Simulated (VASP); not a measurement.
# Lattice of LuH2 across functionals and dispersion corrections, part 2 of 3

Which functional gives the lattice of LuH2 as experiment finds it, and is a dearer one worth its cost? Left out of this account: 1 further run (vcrelax: it diverged and was aborted). LASPH is on for some levels and off for others; the table marks which. The start is a cell from a database of measured crystal structures.

VASP 6.6.1, plane waves and PAW; the level of theory is named at each step.

Still holding for the runs below: The data set Lu_3 holds the 4f electrons frozen in the core, so no f bands or f moments appear. This run has no spin polarisation. Its electron count is odd, so without a moment it is a metal by construction. The k-mesh is coarse for a metal.

So far. Step 2 (Relaxation with LDA): It ends with forces that vanish by symmetry and a pressure of -0.01 GPa. The volume lies -6.5 % from that of the database's start, which holds the thermal and zero-point expansion of its experiment. LDA is known to overbind. The conventional cell has a = 4.921 Å.

## 3. Relaxation with PBEsol

This step: PBEsol, 4f electrons in the core; plane waves and PAW (Lu_3, H) (VASP 6.6.1).

PBEsol restores the gradient expansion of exchange and is tuned for the cells of solids.

Contents of INCAR:

```
SYSTEM = LuH2
PREC = Accurate
ENCUT = 520
EDIFF = 1E-06
NELM = 100
ISMEAR = -1
SIGMA = 0.05
LREAL = .FALSE.
ALGO = Normal
GGA = PS
NBANDS = 11
LORBIT = 11
LWAVE = .FALSE.
LCHARG = .FALSE.
KPAR = 4
IBRION = 2
NSW = 60
ISIF = 3
EDIFFG = -0.01
```

Contents of POSCAR:

```
LuH2
1.0
    0.0000000000      2.5165000000      2.5165000000
    2.5165000000      0.0000000000      2.5165000000
    2.5165000000      2.5165000000      0.0000000000
Lu H
1 2
Direct
    0.0000000000      0.0000000000      0.0000000000
    0.2500000000      0.2500000000      0.2500000000
    0.7500000000      0.7500000000      0.7500000000
```

Contents of KPOINTS:

```
Automatic mesh
0
Gamma
7 7 7
0 0 0
```

PAW data sets: Lu_3 and H (PBE family, release 64).

The run is started by

```console
> mpirun -np 4 vasp_std
```

The log of the run:

```text
[banner, memory and clock lines left out]
running    4 mpi-ranks, on    1 nodes
 distrk:  each k-point on    1 cores,    4 groups
 distr:  one band on    1 cores,    1 groups

 POSCAR found type information on POSCAR LuH
 POSCAR found :  2 types and       3 ions
 [... a notice as in an earlier step ...]

 LDA part: xc-table for (Slater+PW92), standard interpolation
 POSCAR, INCAR and KPOINTS ok, starting setup
 FFT: planning ... GRIDC
 FFT: planning ... GRID_SOFT
 FFT: planning ... GRID
 WAVECAR not read
 entering main loop
       N       E                     dE             d eps       ncg     rms          rms(c)
DAV:   1     0.169498659847E+02    0.16950E+02   -0.52303E+03   690   0.106E+03
DAV:   2    -0.134389032311E+02   -0.30389E+02   -0.29562E+02   714   0.432E+02
DAV:   3    -0.142268955732E+02   -0.78799E+00   -0.78632E+00   697   0.515E+01
DAV:   4    -0.142324973655E+02   -0.56018E-02   -0.55999E-02   698   0.218E+00
DAV:   5    -0.142325219297E+02   -0.24564E-04   -0.24555E-04   675   0.119E-01    0.245E+01
DAV:   6    -0.138007684786E+02    0.43175E+00   -0.34822E-01   716   0.899E+00    0.153E+01
DAV:   7    -0.137091635468E+02    0.91605E-01   -0.53790E-01   713   0.107E+01    0.183E+00
DAV:   8    -0.136967049273E+02    0.12459E-01   -0.57557E-02   730   0.377E+00    0.240E-01
DAV:   9    -0.136964413054E+02    0.26362E-03   -0.21128E-03   705   0.589E-01    0.816E-02
DAV:  10    -0.137151187285E+02   -0.18677E-01   -0.17965E-04   722   0.171E-01    0.221E-01
DAV:  11    -0.136964343441E+02    0.18684E-01   -0.20535E+01   564   0.394E+00    0.838E-02
DAV:  12    -0.136964341742E+02    0.16987E-06   -0.16800E-05   711   0.637E-02    0.115E-02
DAV:  13    -0.136964347980E+02   -0.62385E-06   -0.45879E-07   288   0.739E-03
   1 F= -.13696435E+02 E0= -.13695052E+02  d E =-.136964E+02
 curvature:   0.00 expect dE= 0.000E+00 dE for cont linesearch  0.000E+00
 trial: gam= 0.00000 g(F)=  0.713E-47 g(S)=  0.313E-01 ort = 0.000E+00 (trialstep = 0.100E+01)
 search vector abs. value=  0.313E-01
 bond charge predicted
       N       E                     dE             d eps       ncg     rms          rms(c)
DAV:   1    -0.137598727965E+02   -0.63439E-01   -0.14429E+00   440   0.385E+01    0.183E+00
DAV:   2    -0.137285104331E+02    0.31362E-01   -0.58609E-02   679   0.441E+00    0.101E+00
DAV:   3    -0.137142649966E+02    0.14245E-01   -0.36478E-02   683   0.444E+00    0.537E-01
DAV:   4    -0.137141921306E+02    0.72866E-04   -0.10781E-03   644   0.363E-01    0.355E-01
DAV:   5    -0.137141466402E+02    0.45490E-04   -0.32031E-04   631   0.166E-01    0.471E-02
DAV:   6    -0.137141426457E+02    0.39945E-05   -0.98454E-06   628   0.330E-02    0.193E-02
DAV:   7    -0.137141404909E+02    0.21548E-05   -0.50532E-06   693   0.462E-02    0.213E-03
DAV:   8    -0.137141404452E+02    0.45647E-07   -0.12610E-07   265   0.535E-03
   2 F= -.13714140E+02 E0= -.13712790E+02  d E =-.177056E-01
 trial-energy change:   -0.017706  1 .order   -0.017414   -0.031310   -0.003518
 step:   1.1182(harm=  1.1266)  dis= 0.00000  next Energy=   -13.714349 (dE=-0.179E-01)
 bond charge predicted
       N       E                     dE             d eps       ncg     rms          rms(c)
DAV:   1    -0.137149936479E+02   -0.85316E-03   -0.19895E-02   440   0.448E+00    0.225E-01
DAV:   2    -0.137145515787E+02    0.44207E-03   -0.85039E-04   693   0.553E-01    0.125E-01
DAV:   3    -0.137143514034E+02    0.20018E-03   -0.49953E-04   672   0.529E-01    0.635E-02
DAV:   4    -0.137143507178E+02    0.68557E-06   -0.15431E-05   616   0.426E-02    0.354E-02
DAV:   5    -0.137143509561E+02   -0.23824E-06   -0.23545E-06   408   0.200E-02
   3 F= -.13714351E+02 E0= -.13713005E+02  d E =-.179162E-01
 curvature:  -0.56 expect dE=-0.454E-07 dE for cont linesearch -0.454E-07
 trial: gam=-0.00161 g(F)=  0.133E-49 g(S)=  0.810E-07 ort = 0.504E-04 (trialstep = 0.102E+01)
 search vector abs. value=  0.100E-09
 reached required accuracy - stopping structural energy minimisation
```

Elapsed: 9.2 s, on 4 MPI ranks of AMD EPYC 7R43, shared host; peak memory 0.53 GiB.

Parts of OUTCAR (step 3):

```text
The static configuration has the point symmetry O_h .

 Found     20 irreducible k-points:

   NELECT =      11.0000    total number of electrons

 E-fermi :   3.0213

 k-point     1 :       0.0000    0.0000    0.0000
  band No.  band energies     occupation
      1     -23.1230      2.00000
      2     -23.1230      2.00000
      3     -23.1230      2.00000
      4      -6.2771      2.00000
      5       2.3975      1.99999
      6       4.6581      0.00000
      7       4.6581      0.00000
      8       4.6581      0.00000
      9       7.6527      0.00000
     10       7.6527      0.00000
    ...

 k-point     2 :       0.1429    0.0000    0.0000
  band No.  band energies     occupation
      1     -23.2274      2.00000
      2     -23.1356      2.00000
      3     -23.1356      2.00000
      4      -5.7834      2.00000
      5       0.9244      2.00000
      6       4.8992      0.00000
      7       4.8992      0.00000
      8       6.6805      0.00000
      9       7.3690      0.00000
     10       7.3690      0.00000
    ...

  Total       -0.0012956     -0.0012956     -0.0012956      0.0000000     -0.0000000      0.0000000
  in kB       -0.0680396     -0.0680396     -0.0680396      0.0000000     -0.0000000      0.0000000
  external PRESSURE =      -0.0680396 kB  Pullay stress =       0.0000000 kB

  energy-cutoff  :      520.00
  volume of cell :       30.51
      direct lattice vectors                 reciprocal lattice vectors
    -0.000000000  2.480043934  2.480043934    -0.201609332  0.201609332  0.201609332
     2.480043934 -0.000000000  2.480043934     0.201609332 -0.201609332  0.201609332
     2.480043934  2.480043934 -0.000000000     0.201609332  0.201609332 -0.201609332

 POSITION                                       TOTAL-FORCE (eV/Angst)
 -----------------------------------------------------------------------------------
      0.00000      0.00000      0.00000        -0.000000     -0.000000      0.000000
      1.24002      1.24002      1.24002         0.000000      0.000000      0.000000
      3.72007      3.72007      3.72007        -0.000000     -0.000000     -0.000000
 -----------------------------------------------------------------------------------
    total drift:                               -0.000000     -0.000000      0.000000

  FREE ENERGIE OF THE ION-ELECTRON SYSTEM (eV)
  ---------------------------------------------------
  free  energy   TOTEN  =       -13.7143509561 eV

  energy  without entropy=      -13.7116586317  energy(sigma->0) =      -13.71300479

 total charge
# of ion       s       p       d       tot
------------------------------------------
    1        0.361   6.688   1.165   8.214
    2        0.563   0.008   0.000   0.572
    3        0.563   0.008   0.000   0.572
--------------------------------------------------
tot          1.487   6.705   1.165   9.357

[... 8 parts as in an earlier step ...]

[... 5 further parts left out ...]
```

CONTCAR:

```
LuH2
   1.00000000000000
    -0.0000000000000000    2.4800439338944700    2.4800439338944700
     2.4800439338944700   -0.0000000000000000    2.4800439338944700
     2.4800439338944700    2.4800439338944700   -0.0000000000000000
  Lu              H
     1     2
Direct
     0.0000000000000000    0.0000000000000000    0.0000000000000000
     0.2500000000000000    0.2500000000000000    0.2500000000000000
     0.7500000000000000    0.7500000000000000    0.7500000000000000
```

The PAW data sets were made with PBE, which is usual practice but a small mismatch for other functionals.

Step by step:

| step | energy less that of the first step (eV) | largest force (eV/Å) | pressure (GPa) | volume (Å³) |
| --- | --- | --- | --- | --- |
| 1 | 0.0000 | 0.0000 | -4.05 | 31.87 |
| 2 | -0.0177 | 0.0000 | -0.47 | 30.65 |
| 3 | -0.0179 | 0.0000 | -0.01 | 30.51 |

| conventional cell, symmetrised | before | after | change |
| --- | --- | --- | --- |
| a (Å) | 5.033 | 4.960 | -1.4 % |
| b (Å) | 5.033 | 4.960 | -1.4 % |
| c (Å) | 5.033 | 4.960 | -1.4 % |
| volume (Å³/atom) | 10.62 | 10.17 | -4.3 % |

The relaxed structure:

```
Lu H
1.0
     0.00000    2.48004    2.48004
     2.48004    0.00000    2.48004
     2.48004    2.48004    0.00000
Lu H
1 2
Cartesian
  0.0000 0.0000 0.0000
  1.2400 1.2400 1.2400
  3.7201 3.7201 3.7201
```

Numbers from this step:

```
free energy (TOTEN)             : -13.71 eV
energy at zero smearing         : -13.71 eV
Fermi energy                    : 3.021 eV
pressure                        : -0.006804 GPa
SCF cycles over all ionic steps : 26
```

It ends at 10.17 Å³/atom, -4.3 % from the start, with -0.01 GPa left. The conventional cell has a = 4.960 Å.

## 4. Relaxation with r2SCAN

This step: r2SCAN, 4f electrons in the core; plane waves and PAW (Lu_3, H) (VASP 6.6.1).

r2SCAN adds the kinetic-energy density, costs more than a GGA and is run with LASPH.

Edit INCAR of step 3 so:

```diff
@@ -9,3 +9,4 @@
 ALGO = Normal
-GGA = PS
+METAGGA = R2SCAN
+LASPH = .TRUE.
 NBANDS = 11
```

POSCAR is that of step 3.

KPOINTS is that of step 3.

The run is started by

```console
> mpirun -np 4 vasp_std
```

The log of the run:

```text
[banner, memory and clock lines left out]
running    4 mpi-ranks, on    1 nodes
[...]
[... a notice as in an earlier step ...]

 LDA part: xc-table for (None), standard interpolation
 POSCAR, INCAR and KPOINTS ok, starting setup
[...]
entering main loop
       N       E                     dE             d eps       ncg     rms          rms(c)
DAV:   1    -0.187118850820E+02   -0.18712E+02   -0.53223E+03   637   0.109E+03
DAV:   2    -0.480567697140E+02   -0.29345E+02   -0.28181E+02   717   0.406E+02
DAV:   3    -0.489623884293E+02   -0.90562E+00   -0.90217E+00   709   0.648E+01
DAV:   4    -0.489693912671E+02   -0.70028E-02   -0.70016E-02   671   0.240E+00
[...]
DAV:  10    -0.473569244947E+02    0.91655E-04   -0.45060E-04   705   0.279E-01    0.840E-02
DAV:  11    -0.473569420263E+02   -0.17532E-04   -0.35800E-05   687   0.620E-02    0.111E-02
DAV:  12    -0.473569428324E+02   -0.80611E-06   -0.80543E-07   330   0.179E-02
   1 F= -.47356943E+02 E0= -.47355570E+02  d E =-.473569E+02
[...]
DAV:   3    -0.473644178831E+02    0.50234E-02   -0.12968E-02   692   0.280E+00    0.318E-01
DAV:   4    -0.473644288700E+02   -0.10987E-04   -0.42202E-04   625   0.233E-01    0.252E-01
[...]
DAV:   9    -0.473643329179E+02   -0.21375E-05   -0.67500E-08   259   0.371E-03    0.133E-03
DAV:  10    -0.473643316493E+02    0.12685E-05   -0.33966E-08   253   0.700E-03    0.294E-04
DAV:  11    -0.473643314241E+02    0.22530E-06   -0.12776E-08   256   0.191E-03
   2 F= -.47364331E+02 E0= -.47362978E+02  d E =-.738859E-02
 trial-energy change:   -0.007389  1 .order   -0.006711   -0.012485   -0.000937
 step:   1.0591(harm=  1.0811)  dis= 0.00000  next Energy=   -47.364359 (dE=-0.742E-02)
[...]
N       E                     dE             d eps       ncg     rms          rms(c)
DAV:   1    -0.473644232961E+02   -0.91647E-04   -0.19880E-03   446   0.141E+00    0.763E-02
DAV:   2    -0.473644126179E+02    0.10678E-04   -0.95924E-05   696   0.188E-01    0.356E-02
DAV:   3    -0.473644148441E+02   -0.22262E-05   -0.46026E-05   684   0.167E-01    0.191E-02
DAV:   4    -0.473644142790E+02    0.56514E-06   -0.14688E-06   404   0.139E-02
   3 F= -.47364414E+02 E0= -.47363062E+02  d E =-.747145E-02
[...]
reached required accuracy - stopping structural energy minimisation
```

Run time: 40 s. Hardware: 4 MPI ranks; peak memory 0.55 GiB.

From OUTCAR (step 4):

```text
  Total       -0.0094517     -0.0094517     -0.0094517     -0.0000000     -0.0000000     -0.0000000
  in kB       -0.4876818     -0.4876818     -0.4876818     -0.0000000     -0.0000000     -0.0000000
  external PRESSURE =      -0.4876818 kB  Pullay stress =       0.0000000 kB

 POSITION                                       TOTAL-FORCE (eV/Angst)
 -----------------------------------------------------------------------------------
      0.00000      0.00000      0.00000         0.000000     -0.000000      0.000000
      1.24735      1.24735      1.24735        -0.000000     -0.000000     -0.000000
      3.74204      3.74204      3.74204        -0.000000      0.000000      0.000000
 -----------------------------------------------------------------------------------
    total drift:                               -0.000000     -0.000000      0.000000

  FREE ENERGIE OF THE ION-ELECTRON SYSTEM (eV)
  ---------------------------------------------------
  free  energy   TOTEN  =       -47.3644142790 eV

  energy  without entropy=      -47.3617091875  energy(sigma->0) =      -47.36306173

[... 2 parts as in an earlier step ...]

[... 2 further parts left out ...]
[key lines of the parts left out:]
E-fermi :   3.1698
```

The steps of the relaxation:

| step | energy less that of the first step (eV) | largest force (eV/Å) | pressure (GPa) | volume (Å³) |
| --- | --- | --- | --- | --- |
| 1 | 0.0000 | 0.0000 | -2.56 | 31.87 |
| 2 | -0.0074 | 0.0000 | -0.20 | 31.10 |
| 3 | -0.0075 | 0.0000 | -0.05 | 31.05 |

| conventional cell, symmetrised | before | after | change |
| --- | --- | --- | --- |
| a (Å) | 5.033 | 4.989 | -0.9 % |
| b (Å) | 5.033 | 4.989 | -0.9 % |
| c (Å) | 5.033 | 4.989 | -0.9 % |
| volume (Å³/atom) | 10.62 | 10.35 | -2.6 % |

The relaxed structure:

```xyz
3
Lattice="0.0000 2.4947 2.4947 2.4947 0.0000 2.4947 2.4947 2.4947 0.0000" Properties=species:S:1:pos:R:3 pbc="T T T"
Lu    0.0000    0.0000    0.0000
H     1.2473    1.2473    1.2473
H     3.7420    3.7420    3.7420
```

It ends at 10.35 Å³/atom, -2.6 % from the start, with -0.05 GPa left. The conventional cell has a = 4.989 Å.

## 5. Relaxation with r2SCAN + rVV10

This step: r2SCAN with rVV10, 4f electrons in the core; plane waves and PAW (Lu_3, H) (VASP 6.6.1).

LUSE_VDW switches on a nonlocal correlation term for dispersion.

Edit INCAR of step 4 so:

```diff
@@ -10,2 +10,6 @@
 METAGGA = R2SCAN
+LUSE_VDW = .TRUE.
+IVDW_NL = 2
+BPARAM = 11.95
+CPARAM = 0.0093
 LASPH = .TRUE.
```

POSCAR is that of step 4.

KPOINTS is that of step 4.

The run is started by

```console
> mpirun -np 4 vasp_std
```

The log of the run:

```text
[banner, memory and clock lines left out]
running    4 mpi-ranks, on    1 nodes
[...]
|                                                                             |
|               ----> ADVICE to this user running VASP <----                  |
|                                                                             |
|     You have switched on vdW-DFT.                                           |
|     This routine was written and supplied by Jiri Klimes. We recommend      |
|     that you carefully read and cite the following publications:            |
|       J. Klimes, D.R. Bowler, A. Michelides                                 |
|          J. Phys.: Cond Matt. 22 022201 (2010)                              |
|       J. Klimes, D.R. Bowler, A. Michelides                                 |
|          Phys. Rev. B. 83, 195131 (2011)                                    |
|     and references therein.                                                 |
|                                                                             |

[...]
DAV:   2    -0.471106396760E+02    0.22164E-04   -0.14956E-04   702   0.233E-01    0.451E-02
Total rVV10 correction in eV:      0.2534983    13.5564638
Total rVV10 correction in eV:      0.2534983    13.5564638
Total rVV10 correction in eV:      0.2534983    13.5564638
Total rVV10 correction in eV:      0.2534983    13.5564638
DAV:   3    -0.471106393840E+02    0.29202E-06   -0.72047E-05   678   0.209E-01    0.241E-02
Total rVV10 correction in eV:      0.2534942    13.5564638
Total rVV10 correction in eV:      0.2534942    13.5564638
Total rVV10 correction in eV:      0.2534942    13.5564638
Total rVV10 correction in eV:      0.2534942    13.5564638
DAV:   4    -0.471106387451E+02    0.63885E-06   -0.22940E-06   424   0.173E-02
Total rVV10 correction in eV:      0.2534869    13.5564638
Total rVV10 correction in eV:      0.2534869    13.5564638
Total rVV10 correction in eV:      0.2534869    13.5564638
Total rVV10 correction in eV:      0.2534869    13.5564638
Total rVV10 correction in eV:      0.2534859    13.5564638
Total rVV10 correction in eV:      0.2534859    13.5564638
Total rVV10 correction in eV:      0.2534859    13.5564638
Total rVV10 correction in eV:      0.2534859    13.5564638
   3 F= -.47110639E+02 E0= -.47109290E+02  d E =-.115448E-01
[...]
reached required accuracy - stopping structural energy minimisation
```

It took 96 s on 4 MPI ranks; peak memory 0.94 GiB.

OUTCAR, selected parts (step 5):

```text
  Total       -0.0104539     -0.0104539     -0.0104539     -0.0000000     -0.0000000     -0.0000000
  in kB       -0.5429477     -0.5429477     -0.5429477     -0.0000000     -0.0000000     -0.0000000
  external PRESSURE =      -0.5429477 kB  Pullay stress =       0.0000000 kB

 POSITION                                       TOTAL-FORCE (eV/Angst)
 -----------------------------------------------------------------------------------
      0.00000      0.00000      0.00000         0.000000     -0.000000     -0.000000
      1.24462      1.24462      1.24462        -0.000000     -0.000000     -0.000000
      3.73386      3.73386      3.73386         0.000000      0.000000      0.000000
 -----------------------------------------------------------------------------------
    total drift:                               -0.000000     -0.000000      0.000000

  FREE ENERGIE OF THE ION-ELECTRON SYSTEM (eV)
  ---------------------------------------------------
  free  energy   TOTEN  =       -47.1106387451 eV

  energy  without entropy=      -47.1079404741  energy(sigma->0) =      -47.10928961

[... 2 parts as in an earlier step ...]

[... 2 further parts left out ...]
[key lines of the parts left out:]
E-fermi :   3.1678
```

The steps of the relaxation:

| step | energy less that of the first step (eV) | largest force (eV/Å) | pressure (GPa) | volume (Å³) |
| --- | --- | --- | --- | --- |
| 1 | 0.0000 | 0.0000 | -3.20 | 31.87 |
| 2 | -0.0114 | 0.0000 | -0.24 | 30.90 |
| 3 | -0.0115 | 0.0000 | -0.05 | 30.85 |

| conventional cell, symmetrised | before | after | change |
| --- | --- | --- | --- |
| a (Å) | 5.033 | 4.978 | -1.1 % |
| b (Å) | 5.033 | 4.978 | -1.1 % |
| c (Å) | 5.033 | 4.978 | -1.1 % |
| volume (Å³/atom) | 10.62 | 10.28 | -3.2 % |

Final coordinates:

```cif
data_structure
_symmetry_space_group_name_H-M 'P 1'
_symmetry_Int_Tables_number 1
_cell_length_a 3.5203
_cell_length_b 3.5203
_cell_length_c 3.5203
_cell_angle_alpha 60.000
_cell_angle_beta 60.000
_cell_angle_gamma 60.000
_cell_volume 30.85
loop_
_atom_site_label
_atom_site_type_symbol
_atom_site_fract_x
_atom_site_fract_y
_atom_site_fract_z
_atom_site_occupancy
Lu1 Lu 0.00000 0.00000 0.00000 1
H2 H 0.25000 0.25000 0.25000 1
H3 H 0.75000 0.75000 0.75000 1
```

It ends at 10.28 Å³/atom, -3.2 % from the start, with -0.05 GPa left. The conventional cell has a = 4.978 Å. Against plain r2SCAN, the dispersion term moves a by -0.2 %.

(Part 2 of 3 ends here.)

[Lines on the potential files, build, host, timing and source positions are cut from VASP's logs without a mark.]

[Logs are printed without paths, hosts, clocks, repeated set-up lines and the standing remarks that a program may print on its own settings, such as how far it seeks lower states.]

[Hosts, paths, dates, database ids (printed as entryN), source tags and the programs' standing remarks are cut or masked in the printed files.]

[A measured line is paired with the nearest computed mode of its activity, which favours agreement.]

[In band tables of VASP the shares of atoms and orbitals are scaled to a sum of 1 inside the atoms' spheres.]
